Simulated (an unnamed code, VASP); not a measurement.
RbLuS2: VASP beside the unnamed code

```
CELL_PARAMETERS angstrom
1.99550 1.15210 7.61267
-1.99550 1.15210 7.61267
0.00000 -2.30420 7.61267
ATOMIC_POSITIONS crystal
Rb 0.00000 0.00000 0.00000
Lu 0.50000 0.50000 0.50000
S 0.23030 0.23030 0.23030
S 0.76970 0.76970 0.76970
```

Alike in both runs: task single point; functional LDA; k mesh 6 × 6 × 6; occupations gaussian, width 0.1 eV; no spin polarisation.

|  | VASP | unnamed code |
| --- | --- | --- |
| version | VASP 6.6.1 | unnamed code |
| potentials or method | VASP PAW PBE potentials, release 64 (Rb_sv, Lu, S) | scalar-relativistic, plane waves, PAW |
| plane-wave cutoff (eV) | 520 | 420 |
| valence electrons in the cell | 46 | 46 |

```csv
,VASP,unnamed code,unnamed code less VASP
gap on the k mesh at the Fermi level (eV),2.06,2.07,+0.015
least direct gap on the mesh (eV),2.86,2.87,+0.011
pressure (GPa),-3.8,-4.1,-0.26
"traceless stress, the component that is largest in VASP (GPa)",0.08,0.09,+0.011
rms of the force components (eV/Å),0.106,0.120,+0.0140
```

VASP's potentials were made for PBE, not for LDA. LDA's correlation is that of Perdew and Zunger in VASP and of Perdew and Wang (1992) in the unnamed code. Atom by atom the forces differ by 0.014 eV/Å (rms over components).

Spin-orbit coupling is off throughout.

Cost of the runs:

|  | VASP | unnamed code |
| --- | --- | --- |
| wall time | not given | 10 s |
| run on | 1 core | 1 thread |
| processor | Intel Xeon 6975P-C (Granite Rapids) | Arm Neoverse N1 |
| launch command | `mpirun -np 1 vasp_std > vasp.out` | `dft run input.yaml --threads 1 --pin off --max-ram 3072MiB --backend cpu --events-out ev --progress --plain --runs-dir out` |

Each time is that of a single run on a host shared with other jobs, which can slow it. A run may also have computed things that aren't shown. The unnamed code was a development build.
